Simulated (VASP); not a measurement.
# TiAu (P4/nmm) in VASP: single point with PBEsol

Aim: the single point of TiAu with PBEsol.

Everything below comes from runs of VASP 6.6.1. Logs are shortened: lines on timing, memory, paths and dates and some standing lists are left out, and cuts for length are marked.

## Step 1: The cell of the first run

Symmetry: P4/nmm, No. 129, tetragonal system. Conventional cell: a = 3.306 Å, b = 3.306 Å, c = 6.011 Å, α = 90.00°, β = 90.00°, γ = 90.00°. Ti (site symmetry 4mm) has 6 Au at 2.70 to 3.03 Å and 8 Ti at 2.85 to 3.31 Å within 3.6 Å. Within 3.6 Å of Au (site symmetry 4mm) lie 6 Ti at 2.70 to 3.03 Å and 8 Au at 2.87 to 3.31 Å.

## Step 2: Single point, PBEsol, collinear spin

INCAR reads:

```
SYSTEM = TiAu
  PREC = Accurate
  ENCUT = 500
  EDIFF = 1E-6
  ISMEAR = -1
  SIGMA = 0.05
  LREAL = .FALSE.
  LASPH = .TRUE.
  NELM = 200
  ALGO = Normal
  ISIF = 2
  LWAVE = .FALSE.
  LCHARG = .TRUE.
  ISPIN = 2
  MAGMOM = 0.2 0.2 0.2 0.2
  LORBIT = 11
  LMAXMIX = 4
  GGA = PS
  LELF = .TRUE.
  LVHAR = .TRUE.
  NBANDS = 35
  GGA_COMPAT = .FALSE.
```

KPOINTS reads:

```
regular mesh
0
G
  11 11 6
  0 0 0
```

POSCAR reads:

```
TiAu
1.0
    3.3063299743      0.0000000000      0.0000000000
    0.0000000000      3.3063299743      0.0000000000
    0.0000000000      0.0000000000      6.0108204545
Ti Au
2 2
Direct
    0.0000000000      0.5000000000      0.8646233089
    0.5000000000      0.0000000000      0.1353766911
    0.0000000000      0.5000000000      0.3612032565
    0.5000000000      0.0000000000      0.6387967435
```

Potentials or basis: VASP PAW PBE potentials, release 64 (Ti_sv, Au).

Started as:

```bash
cat potpaw_PBE.64/Ti_sv/POTCAR potpaw_PBE.64/Au/POTCAR > POTCAR
mpirun -np 1 vasp_std > vasp.out
```

OUTCAR:

```text
SYSTEM = TiAu
   PREC = Accurate
   ENCUT = 500
   EDIFF = 1E-6
   ISMEAR = -1
   LREAL = .FALSE.
   LASPH = .TRUE.
   NELM = 200
   ISIF = 2
   ISPIN = 2
   LORBIT = 11
   GGA = PS

 ion  position               nearest neighbor table
   1  0.000  0.500  0.865-   4 2.70   4 2.70   4 2.70   4 2.70   2 2.85   2 2.85   2 2.85   2 2.85
                             3 2.98   3 3.03
   2  0.500  0.000  0.135-   3 2.70   3 2.70   3 2.70   3 2.70   1 2.85   1 2.85   1 2.85   1 2.85
                             4 2.98   4 3.03
   3  0.000  0.500  0.361-   2 2.70   2 2.70   2 2.70   2 2.70   4 2.87   4 2.87   4 2.87   4 2.87
                             1 2.98   1 3.03
   4  0.500  0.000  0.639-   1 2.70   1 2.70   1 2.70   1 2.70   3 2.87   3 2.87   3 2.87   3 2.87
                             2 2.98   2 3.03

  LATTYP: Found a simple tetragonal cell.
 ALAT       =     3.3063299743
 C/A-ratio  =     1.8179735541

  Lattice vectors:

 A1 = (   3.3063299743,   0.0000000000,   0.0000000000)
 A2 = (   0.0000000000,   3.3063299743,   0.0000000000)
 A3 = (   0.0000000000,   0.0000000000,   6.0108204545)

Analysis of symmetry for initial positions (statically):
=====================================================================
 Subroutine PRICEL returns:
 Original cell was already a primitive cell.

 Routine SETGRP: Setting up the symmetry group for a
 simple tetragonal supercell.

 Subroutine GETGRP returns: Found 16 space group operations
 (whereof  8 operations were pure point group operations)
 out of a pool of 16 trial point group operations.

The static configuration has the point symmetry D_2d.
 The point group associated with its full space group is D_4h.

Analysis of symmetry for dynamics (positions and initial velocities):
=====================================================================
 Subroutine PRICEL returns:
 Original cell was already a primitive cell.

 Routine SETGRP: Setting up the symmetry group for a
 simple tetragonal supercell.

 Subroutine GETGRP returns: Found 16 space group operations
 (whereof  8 operations were pure point group operations)
 out of a pool of 16 trial point group operations.

The dynamic configuration has the point symmetry D_2d.
 The point group associated with its full space group is D_4h.

Analysis of structural, dynamic, and magnetic symmetry:
=====================================================================
 Subroutine PRICEL returns:
 Original cell was already a primitive cell.

 Routine SETGRP: Setting up the symmetry group for a
 simple tetragonal supercell.

 Subroutine GETGRP returns: Found 16 space group operations
 (whereof  8 operations were pure point group operations)
 out of a pool of 16 trial point group operations.

The overall configuration has the point symmetry D_2d.
 The point group associated with its full space group is D_4h.

 Subroutine INISYM returns: Found 16 space group operations
 (whereof  8 operations are pure point group operations),
 and found     1 'primitive' translations

----------------------------------------------------------------------------------------

                                     Primitive cell

  volume of cell :      65.7092

  direct lattice vectors                    reciprocal lattice vectors
     3.306329974  0.000000000  0.000000000     0.302450151  0.000000000  0.000000000
     0.000000000  3.306329974  0.000000000     0.000000000  0.302450151  0.000000000
     0.000000000  0.000000000  6.010820455     0.000000000  0.000000000  0.166366640

  length of vectors
     3.306329974  3.306329974  6.010820455     0.302450151  0.302450151  0.166366640

  position of ions in fractional coordinates (direct lattice)
     0.000000000  0.500000000  0.864623309
     0.500000000  0.000000000  0.135376691
     0.000000000  0.500000000  0.361203256
     0.500000000  0.000000000  0.638796744

  ion indices of the primitive-cell ions
   primitive index   ion index
                 1           1
                 2           2
                 3           3
                 4           4

----------------------------------------------------------------------------------------

 KPOINTS: regular mesh

Automatic generation of k-mesh.
 Grid dimensions read from file:
 generate k-points for:   11   11    6

 Generating k-lattice:

  Cartesian coordinates                     Fractional coordinates (reciprocal lattice)
     0.027495468  0.000000000  0.000000000     0.090909091  0.000000000  0.000000000
     0.000000000  0.027495468  0.000000000     0.000000000  0.090909091  0.000000000
     0.000000000  0.000000000  0.027727773     0.000000000  0.000000000  0.166666667

  Length of vectors
     0.027495468  0.027495468  0.027727773

  Shift w.r.t. Gamma in fractional coordinates (k-lattice)
     0.000000000  0.000000000  0.000000000

 Subroutine IBZKPT returns following result:
 ===========================================

 Found     84 irreducible k-points:

 Following reciprocal coordinates:
            Coordinates               Weight
  0.000000  0.000000  0.000000      1.000000
  0.090909  0.000000  0.000000      4.000000
  0.181818  0.000000  0.000000      4.000000
  0.272727  0.000000  0.000000      4.000000
  0.363636  0.000000  0.000000      4.000000
  0.454545  0.000000  0.000000      4.000000
[... 16 lines left out ...]
  0.090909  0.000000  0.166667      8.000000
  0.181818  0.000000  0.166667      8.000000
 [... further k-points ...]
   k-points           NKPTS =     84   k-points in BZ     NKDIM =     84   number of bands    NBANDS=     35
   number of dos      NEDOS =    301   number of ions     NIONS =      4
   total plane-waves  NPLWV =  27648
   dimension x,y,z NGX =    24 NGY =   24 NGZ =   48
   dimension x,y,z NGXF=    48 NGYF=   48 NGZF=   96
   ions per type =               2   2
   NGX,Y,Z   is equivalent  to a cutoff of  12.07, 12.07, 13.28 a.u.
   NGXF,Y,Z  is equivalent  to a cutoff of  24.13, 24.13, 26.55 a.u.
 SYSTEM =  TiAu
   PREC   = accura    normal or accurate (medium, high low for compatibility)
   ISTART =      0    job   : 0-new  1-cont  2-samecut
   ICHARG =      2    charge: 1-file 2-atom 10-const
   ISPIN  =      2    spin polarized calculation?
   LNONCOLLINEAR =      F non collinear calculations
   LSORBIT =      F    spin-orbit coupling
   LASPH  =      T    aspherical Exc in radial PAW
   ENCUT  =  500.0 eV  36.75 Ry    6.06 a.u.   6.03  6.03 10.96*2*pi/ulx,y,z
   NELM   =    200;   NELMIN=  2; NELMDL= -5     # of ELM steps
   EDIFF  = 0.1E-05   stopping-criterion for ELM
   LREAL  =      F    real-space projection
[... 7 lines left out ...]
   TEBEG  =    0.0;   TEEND  =   0.0 temperature during run
   PSTRESS=    0.0 pullay stress
   NELECT =      46.0000    total number of electrons
   NUPDOWN=      -1.0000    fix difference up-down
   EMIN   =  10.00;   EMAX   =-10.00  energy-range for DOS
   EFERMI =   0.00;   METHOD = LEGACY
   ISMEAR =    -1;   SIGMA  =   0.05  broadening in eV -4-tet -1-fermi 0-gaus
   EFERMI_NEDOS =   21; number of points for ismear=-14 and -15
   IALGO  =     38    algorithm
   IMIX   =      4    mixing-type and parameters
     AMIX     =   0.40;   BMIX     =  1.00
     AMIX_MAG =   1.60;   BMIX_MAG =  1.00
  volume/ion in A,a.u.               =      16.43       110.86
  Fermi-wavevector in a.u.,A,eV,Ry     =   1.453624  2.746951 28.749416  2.113022
  Thomas-Fermi vector in A             =   2.570869
   LORBIT       =     11    0 simple, 1 ext, 2 COOP (PROOUT), +10 PAW based schemes
   GGA     = PS    functional components
   LHFCALC =     F    Hartree Fock is set to
   AEXX    =    0.0000 exact exchange contribution
   IVDW    =     0    specifies the selected vdW correction
   LEPSILON=     F    determine dielectric tensor
   LRPA    =     F    only Hartree local field effects (RPA)
 spin polarized calculation
  energy-cutoff  :      500.00
  volume of cell :       65.71
 maximum number of plane-waves:      1708
   NGX = 13   NGY = 13   NGZ = 21

 number of electron      46.0000005 magnetization      -0.0007690

 number of electron      46.0000005 magnetization       0.0000822

 Free energy of the ion-electron system (eV)
  ---------------------------------------------------
  ext. energy  EPLUGINS =         0.00000000
  ---------------------------------------------------
  free energy    TOTEN  =       -26.42608826 eV

  energy without entropy =      -26.40859698  energy(sigma->0) =      -26.41734262

 E-fermi :   9.5325     XC(G=0): -12.5232

 val. band max:        9.5174834723   @ k =   0.2727   0.1818   0.1667
 cond. band min:       9.5328585641   @ k =   0.1818   0.0909   0.5000
 fundamental gap:      0.0153750918
 Fermi energy:         9.5324645694

 spin component 1

 k-point     1 :       0.0000    0.0000    0.0000
  band No.  band energies     occupation
      1     -47.2867      1.00000
      2     -47.1844      1.00000
      3     -23.7337      1.00000
      4     -23.6248      1.00000
      5     -23.6248      1.00000
      6     -23.5281      1.00000
[... 27 lines left out ...]
     34      18.8841      0.00000
     35      20.6077      0.00000
[... 843 lines left out ...]
      5     -23.6055      1.00000
      6     -23.4921      1.00000
[... 27 lines left out ...]
     34      18.3504      0.00000
     35      19.4158      0.00000

 [... further k-points ...]

 spin component 2

 k-point     1 :       0.0000    0.0000    0.0000
  band No.  band energies     occupation
      1     -47.2867      1.00000
      2     -47.1844      1.00000
      3     -23.7337      1.00000
      4     -23.6248      1.00000
      5     -23.6248      1.00000
      6     -23.5281      1.00000
[... 27 lines left out ...]
     34      18.8841      0.00000
     35      20.6077      0.00000
[... 843 lines left out ...]
      5     -23.6055      1.00000
      6     -23.4921      1.00000
[... 27 lines left out ...]
     34      18.3504      0.00000
     35      19.4158      0.00000

 [... further k-points ...]

------------------------ aborting loop because EDIFF is reached ----------------------------------------

  FORCE on cell =-STRESS in cart. coord.  units (eV):
  Direction    XX          YY          ZZ          XY          YZ          ZX
  --------------------------------------------------------------------------------------
  -------------------------------------------------------------------------------------
  Total       -0.1069931     -0.1069931     -0.1179059      0.0000000      0.0000000      0.0000000
  in kB       -2.6087972     -2.6087972     -2.8748817      0.0000000      0.0000000      0.0000000
  external PRESSURE =      -2.6974921 kB  Pullay stress =       0.0000000 kB

 VOLUME and BASIS-vectors are now :
 -----------------------------------------------------------------------------
  energy-cutoff  :      500.00
  volume of cell :       65.71
      direct lattice vectors                 reciprocal lattice vectors
     3.306329974  0.000000000  0.000000000     0.302450151  0.000000000  0.000000000
     0.000000000  3.306329974  0.000000000     0.000000000  0.302450151  0.000000000
     0.000000000  0.000000000  6.010820455     0.000000000  0.000000000  0.166366640

 POSITION                                       TOTAL-FORCE (eV/Angst)
 -----------------------------------------------------------------------------------
      0.00000      1.65316      5.19710         0.000000     -0.000000     -0.000969
      1.65316      0.00000      0.81372        -0.000000      0.000000      0.000969
      0.00000      1.65316      2.17113        -0.000000      0.000000      0.002546
      1.65316      0.00000      3.83969         0.000000      0.000000     -0.002546
 -----------------------------------------------------------------------------------
    total drift:                                0.000000      0.000000     -0.000000

  FREE ENERGIE OF THE ION-ELECTRON SYSTEM (eV)
  ---------------------------------------------------
  free  energy   TOTEN  =       -26.4260882615 eV

  energy  without entropy=      -26.4085969809  energy(sigma->0) =      -26.41734262

 total charge

# of ion       s       p       d       tot
------------------------------------------
    1        2.212   6.146   1.850  10.208
    2        2.212   6.146   1.850  10.208
    3        0.714   0.460   8.617   9.791
    4        0.714   0.460   8.617   9.791
--------------------------------------------------
tot          5.853  13.211  20.933  39.997

 magnetization (x)

# of ion       s       p       d       tot
------------------------------------------
    1        0.000  -0.000   0.000   0.000
    2        0.000  -0.000   0.000   0.000
    3       -0.000  -0.000  -0.000  -0.000
    4       -0.000  -0.000  -0.000  -0.000
--------------------------------------------------
tot          0.000  -0.000   0.000   0.000
```

Run time: 3.5 min. Hardware: 1 thread of Intel Xeon Platinum 8259CL at 2.50GHz (Skylake/Cascade Lake), shared host; peak memory 0.38 GiB.

What came out:

* Free energy: -26.4261 eV
* Pressure: -0.3 GPa
* Band gap on the k mesh: zero (filled and empty bands overlap)
* Net moment: 0.00 μB per cell
* Valence electrons inside the program's atomic spheres: Ti 10.21; Au 9.79

Forces on the atoms (eV/Å):
```
Ti   0.000  0.000 -0.001
Ti   0.000  0.000  0.001
Au   0.000  0.000  0.003
Au   0.000  0.000 -0.003
```

Caveat: the PAW data sets were made with another functional, which shifts forces and pressure a little; spin-orbit coupling is left out, which moves the levels of the heavy elements.
